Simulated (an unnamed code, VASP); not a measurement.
# TiClO in two plane-wave programs

Wanted: the spread between two codes on one cell, functional and k mesh.

Program: the unnamed code. Level of theory: plane waves, with VASP 6.6.1 beside it; band structure at LDA, band structure at r2SCAN and band structure at r2SCAN, DFT+U. Results are calculated unless marked as measured.

In doubt: warnings of the run leave room for a lower electronic state, so energies may not be the lowest and differences between runs may mislead.

## (1) Set-up

It takes space group Pmmn (No. 59, orthorhombic). Conventional cell: a = 3.361 Å, b = 3.786 Å, c = 8.045 Å, α = 90.00°, β = 90.00°, γ = 90.00°. Ti has 4 O at 1.97 to 2.16 Å and 2 Cl at 2.41 Å nearest. Nearest to Cl lie 2 Ti at 2.41 Å. O has 4 Ti at 1.97 to 2.16 Å nearest. Farther neighbours and most contacts between anions are not listed.

Coordinates:

```cif
data_structure
_symmetry_space_group_name_H-M 'P 1'
_symmetry_Int_Tables_number 1
_cell_length_a 3.3610
_cell_length_b 3.7860
_cell_length_c 8.0450
_cell_angle_alpha 90.000
_cell_angle_beta 90.000
_cell_angle_gamma 90.000
_cell_volume 102.37
loop_
_atom_site_label
_atom_site_type_symbol
_atom_site_fract_x
_atom_site_fract_y
_atom_site_fract_z
_atom_site_occupancy
Ti1 Ti 0.50000 0.00000 0.11822 1
Ti2 Ti 0.00000 0.50000 0.88178 1
Cl3 Cl 0.00000 0.00000 0.33215 1
Cl4 Cl 0.50000 0.50000 0.66785 1
O5 O 0.50000 0.50000 0.05143 1
O6 O 0.00000 0.00000 0.94857 1
```

## (2) the unnamed code: band structure, LDA

The unnamed code runs on its default PAW (the set named soft_2) files.

Levels along a path test the potential and the projectors away from the mesh points.

The input, input.yaml:

```yaml
crystal:
  lattice:
    - [3.361, 0.0, 0.0]
    - [0.0, 3.786, 0.0]
    - [0.0, 0.0, 8.045]
  atoms:
    - { symbol: Ti, position: [0.5, 0.0, 0.1182187641], spin: 1.0 }
    - { symbol: Ti, position: [0.0, 0.5, 0.8817812359], spin: -1.0 }
    - { symbol: Cl, position: [0.0, 0.0, 0.3321543223] }
    - { symbol: Cl, position: [0.5, 0.5, 0.6678456777] }
    - { symbol: O, position: [0.5, 0.5, 0.0514267885] }
    - { symbol: O, position: [0.0, 0.0, 0.9485732115] }
hamiltonian:
  xc: lda
  pseudopotentials: { kind: paw }
magnetization:
  spin_polarized: true
kpoints:
  mp_grid: { grid: [6, 6, 4] }
  band_path:
    path:
      - [0.0, 0.0, 0.0]
      - [0.21429, 0.0, 0.0]
      - [0.42857, 0.0, 0.0]
      - [0.5, 0.07143, 0.0]
      - [0.5, 0.35714, 0.0]
      - [0.5, 0.5, 0.0]
      - [0.28571, 0.5, 0.0]
      - [0.07143, 0.5, 0.0]
      - [0.0, 0.35714, 0.0]
      - [0.0, 0.14286, 0.0]
      - [0.0, 0.0, 0.0]
      - [0.0, 0.0, 0.28571]
      - [0.0, 0.0, 0.5]
      - [0.14286, 0.0, 0.5]
      - [0.35714, 0.0, 0.5]
      - [0.5, 0.07143, 0.5]
      - [0.5, 0.28571, 0.5]
      - [0.5, 0.5, 0.5]
      - [0.35714, 0.5, 0.5]
      - [0.07143, 0.5, 0.5]
      - [0.0, 0.42857, 0.5]
      - [0.0, 0.21429, 0.5]
      - [0.0, 0.5, 0.0]
      - [0.0, 0.5, 0.21429]
      - [0.0, 0.5, 0.42857]
      - [0.5, 0.0, 0.42857]
      - [0.5, 0.0, 0.14286]
      - [0.5, 0.5, 0.0]
      - [0.5, 0.5, 0.21429]
      - [0.5, 0.5, 0.5]
    npoints: 1
scf:
  occupations: { method: gaussian, width: 0.03 }
  n_extra_bands: 12
output:
  forces: true
  stress: true
  eigenvalues: true
```

The run is started by

```
$ dft run input.yaml --threads 4 --pin off --max-ram 9216MiB --backend cpu --events-out ev --progress --plain --runs-dir out
```

Numbers of over 12 decimals in the logs are rounded to 6 here.

The log of the run:

```text
scf.n_extra_bands = 12 over 25 filled bands (N_el = 50.0): the run solves 37 bands
Engine: dft, x86_64-unknown-linux-gnu
Pseudopotentials: kind: paw
Pseudopotential: Ti, paw, valence charge 12, recommended cutoff 420 eV (normal), Ti.paw
Pseudopotential: Cl, paw, valence charge 7, recommended cutoff 420 eV (normal), Cl.paw
Pseudopotential: O, paw, valence charge 6, recommended cutoff 420 eV (normal), O.paw
Functional definition: SPW92
  exchange = slater_x
  correlation = pw_c
Crystal: 6 atoms, lattice volume = 102.371 Å³
Basis set: ecut = 420 eV, 2021 PW (Γ)
Bands: 37, of which v1, the nominal top of the filled ones, is band 25 counted from 1 (24 counted from 0)
Symmetry: 4 space group operations
Space group: Pmm2 (ITA 25), of the structure as read, at distance tolerance 4.7e-5 Å
Magnetic group: BNS 59.408 (UNI 506), of the structure as read, at distance tolerance 4.7e-5 Å
k-points: 48 of 144 (time reversal used)
Non-local potential: Ti, projectors of the file, l = 0: 3, l = 1: 2, l = 2: 3, l = 3: 1
Non-local potential: Cl, projectors of the file, l = 0: 2, l = 1: 2, l = 2: 2
Non-local potential: O, projectors of the file, l = 0: 2, l = 1: 2, l = 2: 1
PAW form: soft (Blöchl's): semilocal exchange-correlation on the pseudo side does not see the compensation charge
PAW frozen core: Ti, regenerated for the run's functional, and the local potential with it (the file was generated under x = pbe(κ = 0.804, μ = 0.219515), c = pbe(β = 0.066725))
PAW frozen core: Cl, regenerated for the run's functional, and the local potential with it (the file was generated under x = pbe(κ = 0.804, μ = 0.219515), c = pbe(β = 0.066725))
PAW frozen core: O, regenerated for the run's functional, and the local potential with it (the file was generated under x = pbe(κ = 0.804, μ = 0.219515), c = pbe(β = 0.066725))
PAW one-centre angular grid: Ti, 590 points (default); XC on 64 Gauss nodes
PAW one-centre angular grid: Cl, 110 points (default); XC on 64 Gauss nodes
PAW one-centre angular grid: O, 110 points (default); XC on 64 Gauss nodes
Initial density: superposition of atomic densities (chi_scale 0.1, normalization cell, long waves kept (reshape's long-wave potential 0.51 eV rms))
Starting moments: Σ|m| = 2 μB on 2 of 6 sites
Starting magnetic order: antiferromagnet; an inversion exchanges its spin sublattices: spin-degenerate at every k-point
Initial wavefunctions: pseudopotential atomic-orbital guess
Functional: x = slater, c = lda
SCF iter   1: F=—  HF=-8111.803141 eV  |F-HF|=—  |Δ(HF+E_count)|=         —  Δρ=4.76e-2 (↑4.76e-2 ↓4.76e-2)  dr2=3.60e1  dr2_m=6.92e-2  M=0.001 μB ∫|m|=2.035 μB  β_m=0.30  ethr=3.10e-3  ⟨swp⟩=6.3  Hψ=15315  notcnv=0  defer=26
Mixer restart at iter 1: flushing history
preconditioner: auto → Kerker (q_TF=auto, 2.421 Å⁻¹)  [metal: Δε(μ)=0.005 eV  Ē_g=10.547 eV  σ=0.030 eV  W_gap=0.10  n_scr=22 (ndim 8)  ℏωp=21.3 eV  f_vac=0.051  D(μ)=7.71/eV (n_scr^D=82)]
spin=Collinear: Kerker preconditioning applied to the charge; magnetization (m = ρ↑ − ρ↓) channel mixes plain (no charge-response kernel on spin).
SCF iter   2: F=—  HF=-8110.648527 eV  |F-HF|=—  |Δ(HF+E_count)|=    1.15e0  Δρ=2.63e-2 (↑2.63e-2 ↓2.63e-2)  dr2=1.53e1  dr2_m=3.72e-2  M=0.001 μB ∫|m|=1.857 μB  β_m=0.48  ethr=3.10e-3  ⟨swp⟩=3.2  Hψ=7553  notcnv=0  defer=298
SCF iter   3: F=—  HF=-8109.036082 eV  |F-HF|=—  |Δ(HF+E_count)|=    1.61e0  Δρ=1.04e-2 (↑1.04e-2 ↓1.04e-2)  dr2=3.66e0  dr2_m=1.15e-2  M=0.000 μB ∫|m|=1.690 μB  β_m=0.62  ethr=3.10e-3  ⟨swp⟩=2.4  Hψ=5858  notcnv=0  defer=298
SCF iter   4: F=—  HF=-8108.251697 eV  |F-HF|=—  |Δ(HF+E_count)|=   7.84e-1  Δρ=6.33e-3 (↑6.33e-3 ↓6.33e-3)  dr2=5.83e-1  dr2_m=1.42e-3  M=-0.000 μB ∫|m|=1.667 μB  β_m=0.81  ethr=3.10e-3  ⟨swp⟩=2.2  Hψ=5526  notcnv=0  defer=278
SCF iter   5: F=—  HF=-8108.152205 eV  |F-HF|=—  |Δ(HF+E_count)|=   9.95e-2  Δρ=3.13e-3 (↑3.13e-3 ↓3.13e-3)  dr2=1.17e-1  dr2_m=5.28e-4  M=0.001 μB ∫|m|=1.670 μB  β_m=0.88  ethr=1.17e-3  ⟨swp⟩=2.7  Hψ=6223  notcnv=0  defer=278
SCF iter   6: F=—  HF=-8108.132846 eV  |F-HF|=—  |Δ(HF+E_count)|=   1.94e-2  Δρ=2.43e-3 (↑2.39e-3 ↓2.43e-3)  dr2=3.52e-2  dr2_m=1.14e-4  M=-0.001 μB ∫|m|=1.667 μB  β_m=0.82  ethr=2.34e-4  ⟨swp⟩=2.3  Hψ=5669  notcnv=0  defer=278
SCF iter   7: F=—  HF=-8108.134413 eV  |F-HF|=—  |Δ(HF+E_count)|=   1.57e-3  Δρ=8.94e-4 (↑8.94e-4 ↓8.94e-4)  dr2=7.90e-3  dr2_m=6.73e-5  M=0.000 μB ∫|m|=1.655 μB  β_m=0.91  ethr=7.04e-5  ⟨swp⟩=2.4  Hψ=6184  notcnv=0  defer=278
SCF iter   8: F=—  HF=-8108.133625 eV  |F-HF|=—  |Δ(HF+E_count)|=   7.88e-4  Δρ=2.84e-4 (↑2.84e-4 ↓2.84e-4)  dr2=2.62e-4  dr2_m=3.11e-5  M=-0.000 μB ∫|m|=1.640 μB  β_m=0.95  ethr=1.58e-5  ⟨swp⟩=2.0  Hψ=4737  notcnv=0  defer=278
SCF iter   9: F=—  HF=-8108.133693 eV  |F-HF|=—  |Δ(HF+E_count)|=   6.76e-5  Δρ=2.51e-4 (↑2.42e-4 ↓2.51e-4)  dr2=1.58e-4  dr2_m=3.51e-5  M=0.000 μB ∫|m|=1.625 μB  β_m=0.98  ethr=5.24e-7  ⟨swp⟩=2.8  Hψ=6013  notcnv=0  defer=278
[...]
SCF 1 converged in 16 iterations: F = -8108.133670 eV  dr2 = 3.33e-8
  greatest PAW one-centre occupation: 0.999 electrons in one spin orbital (limit 2), on the Ti atom at site 0 (counted from 0), in its partial waves of l = 0
Initial density: read from a saved state, or passed on in memory by an earlier SCF of this step, an earlier step, the calling program or the single point that the run made first
Starting moments: Σ|m| = 2 μB on 2 of 6 sites; this step starts from the density that it was given
iter 1 solved again at ethr=8.30e-11 eV; its pass at ethr=2.00e-6 eV (dr2=4.15e-8 eV) is discarded
SCF iter   1: F=—  HF=-8108.133670 eV  |F-HF|=—  |Δ(HF+E_count)|=         —  Δρ=2.52e-6 (↑2.52e-6 ↓2.21e-6)  dr2=3.34e-8  dr2_m=1.73e-9  M=-0.000 μB ∫|m|=1.624 μB  ethr=8.30e-11  ⟨swp⟩=1.0  Hψ=35370  notcnv=0
preconditioner: auto → Kerker (q_TF=auto, 2.421 Å⁻¹)  [metal: Δε(μ)=0.022 eV  Ē_g=10.789 eV  σ=0.030 eV  W_gap=0.38  n_scr=22 (ndim 8)  ℏωp=21.4 eV  f_vac=0.088  D(μ)=7.79/eV (n_scr^D=82)]
spin=Collinear: Kerker preconditioning applied to the charge; magnetization (m = ρ↑ − ρ↓) channel mixes plain (no charge-response kernel on spin).
SCF iter   2: F=—  HF=-8108.188452 eV  |F-HF|=—  |Δ(HF+E_count)|=   5.48e-2  Δρ=3.44e-3 (↑1.81e-3 ↓3.44e-3)  dr2=4.32e-2  dr2_m=2.61e-3  M=-1.985 μB ∫|m|=2.017 μB  ethr=2.00e-6  ⟨swp⟩=1.0  Hψ=16858  notcnv=0
SCF iter   3: F=—  HF=-8108.181924 eV  |F-HF|=—  |Δ(HF+E_count)|=   6.53e-3  Δρ=7.29e-4 (↑4.01e-4 ↓7.29e-4)  dr2=5.53e-4  dr2_m=1.87e-4  M=-1.999 μB ∫|m|=2.040 μB  ethr=2.00e-6  ⟨swp⟩=1.0  Hψ=10562  notcnv=0
SCF iter   4: F=—  HF=-8108.181840 eV  |F-HF|=—  |Δ(HF+E_count)|=   8.34e-5  Δρ=1.31e-4 (↑3.71e-5 ↓1.31e-4)  dr2=4.89e-5  dr2_m=4.04e-6  M=-1.999 μB ∫|m|=2.038 μB  ethr=1.80e-6  ⟨swp⟩=1.0  Hψ=7620  notcnv=0
this SCF's setup event announced max_iter 4: a cap that the engine derives, which gives way to 184 iterations because this look along open shells stands lower than the state that it set out from. From here on the SCF can send more iterations than it announced.
SCF iter   5: F=—  HF=-8108.181838 eV  |F-HF|=—  |Δ(HF+E_count)|=   2.44e-6  Δρ=3.72e-5 (↑9.60e-6 ↓3.72e-5)  dr2=3.48e-6  dr2_m=3.24e-7  M=-1.999 μB ∫|m|=2.038 μB  ethr=1.14e-7  ⟨swp⟩=1.0  Hψ=7488  notcnv=0
SCF iter   6: F=—  HF=-8108.181838 eV  |F-HF|=—  |Δ(HF+E_count)|=   1.22e-7  Δρ=1.25e-5 (↑1.05e-6 ↓1.25e-5)  dr2=4.10e-7  dr2_m=3.54e-8  M=-1.999 μB ∫|m|=2.037 μB  ethr=8.31e-9  ⟨swp⟩=1.0  Hψ=7488  notcnv=0
SCF iter   7: F=—  HF=-8108.181838 eV  |F-HF|=—  |Δ(HF+E_count)|=   1.42e-8  Δρ=3.70e-6 (↑5.06e-7 ↓3.70e-6)  dr2=3.27e-8  dr2_m=3.02e-9  M=-1.999 μB ∫|m|=2.037 μB  ethr=2.00e-10  ⟨swp⟩=1.0  Hψ=7488  notcnv=0
SCF iter   8: F=-8108.181838 eV  HF=-8108.181838 eV  |F-HF|=4.04e-10  |Δ(HF+E_count)|=   1.27e-9  Δρ=4.12e-7 (↑8.54e-8 ↓4.12e-7)  dr2=4.44e-10  dr2_m=4.08e-11  M=-1.999 μB ∫|m|=2.037 μB  ethr=7.83e-11  ⟨swp⟩=1.0  Hψ=7488  notcnv=0
SCF iter   9: F=-8108.181838 eV  HF=-8108.181838 eV  |F-HF|=4.03e-10  |Δ(HF+E_count)|=  2.73e-12  Δρ=4.11e-7 (↑8.40e-8 ↓4.11e-7)  dr2=4.39e-10  dr2_m=4.07e-11  M=-1.999 μB ∫|m|=2.037 μB  ethr=1.00e-12  ⟨swp⟩=1.0  Hψ=8804  notcnv=0
SCF 2 converged in 9 iterations: F = -8108.181838 eV  dr2 = 4.39e-10
  greatest PAW one-centre occupation: 0.999 electrons in one spin orbital (limit 2), on the Ti atom at site 1 (counted from 0), in its partial waves of l = 0
WARN: an SCF from ferromagnetic starting moments (-1.00, -1.00, 0.00, 0.00, 0.00, 0.00 Bohr magnetons, atom by atom) was not made, by what the run has read of turns of its moments that order reads lower: the deck asks for what bars it, or types moments that do (magnetization.spin_polarized, in the input reference, names some of the keys), or the run goes by scf.lower_state_search: light, the default, which as a rule tries one only behind a close that has lost an order of both signs, or on which an open d or half-filled 4f shell of a PAW file has lost a moment that was set nearer to Hund's than to what is left; [rest of the remark cut]
NSCF: frozen V_eff on 30 k-points
SCF converged after 16 iterations
Magnetization: -0.0000 μB (25.0000 up, 25.0000 down)
Absolute magnetization: 1.6232 μB (∫|ρ↑−ρ↓|, with the PAW one-centre terms)
Spin contamination: 0.7042 ħ² per cell (⟨S²⟩ above its minimum at these occupations)
Per-site moments (μB) at R_I (Å): [(0.512424, 0.811712), (-0.512451, 0.811712), (0.00634647, 0.992258), (-0.0063486, 0.992258), (-0.027167, 0.811712), (0.027162, 0.811712)]
Free energy (F): -8108.133670 eV
Harris-Foulkes:  -8108.133670 eV  (|F-HF|=3.09e-8)
Internal energy: -8108.130163 eV  (E = F + TS)
E sigma→0 (E₀):  -8108.131916 eV
Entropy (-TS):   -0.003506 eV (-0.584 meV/atom)
Fermi energy:    7.871642 eV
--- Per-component energies (eV) ---
  E_band       = -528.340985
  E_kinetic    = 1212.975543
  E_local      = -5436.234729  (includes V_loc(G=0)·N_el)
  E_nonlocal   = 182.600947
  E_hartree    = 2297.321907
  E_xc         = -549.486245
  E_vxc        = -671.819319  (∫ρ·V_xc dr)
  E_paw        = -3541.274317  (= ΣΔE_a)
  E_vpaw       = -410.511775  (= ΣTr[D̂ρ^β])
  E_aug_tail   = 0.005511  (compensation charges beyond the density's cutoff)
  E_ewald      = -2275.265507
  E_core_change = 1.226727  (= ΣΔE_core)
  E_smearing   = -0.003506  (= −TS)
  E_closure    = -0.000000  (closes the sum)
  Σ components = -8108.133670   (vs F -8108.133670, Δ=0.00e0)
--- Forces (eV/Å), atoms counted from 1 ---
  atom   1  Ti    -0.00000000     0.00000000    -0.52197806
  atom   2  Ti     0.00000000     0.00000000     0.52165066
  atom   3  Cl    -0.00000000     0.00000000    -0.38535970
  atom   4  Cl     0.00000000     0.00000000     0.38534509
  atom   5  O     -0.00000000     0.00000000     0.00368586
  atom   6  O      0.00000000     0.00000000    -0.00347736
  max |Σ_I F_I| component: 1.34e-4 eV/Å
--- Stress (GPa, compression-positive) ---
       -8.993744       0.000000      -0.000000
        0.000000      -4.912039       0.000000
       -0.000000       0.000000      -5.525902
  P = ⅓ Tr σ = -6.4772 GPa (-64.772 kbar)
--- Band table (eV; the first three rows and the last of 96) ---
  k-point 0 ↑: bands = [... 21 lower, 3.8704, 3.9584, 4.2248, 7.3111, 7.4415, 8.0222, 8.6451, 9.0773, ... 8 higher]
  k-point 1 ↑: bands = [... 21 lower, 3.6616, 3.9478, 4.1754, 7.3275, 7.4416, 8.0240, 8.6449, 9.0558, ... 8 higher]
  k-point 2 ↑: bands = [... 21 lower, 3.7143, 3.9350, 4.1113, 7.3440, 7.4417, 8.0249, 8.6447, 9.0356, ... 8 higher]
  k-point 47 ↓: bands = [... 21 lower, 2.8945, 3.5100, 3.5171, 7.8368, 8.2057, 8.2411, 8.5838, 9.1094, ... 8 higher]
```

Elapsed: 32 s, on 4 threads of Intel Xeon Platinum 8488C (Sapphire Rapids), shared host; peak memory 1.1 GiB; 2.1 min of CPU time.

(Continued in part 2 of 3.)

[Lines on the potential files, build, host, timing and source positions are cut from VASP's logs without a mark.]

[Logs are printed without paths, hosts, clocks, repeated set-up lines and the standing remarks that a program may print on its own settings, such as how far it seeks lower states.]

[Hosts, paths, dates, database ids (printed as entryN), source tags and the programs' standing remarks are cut or masked in the printed files.]
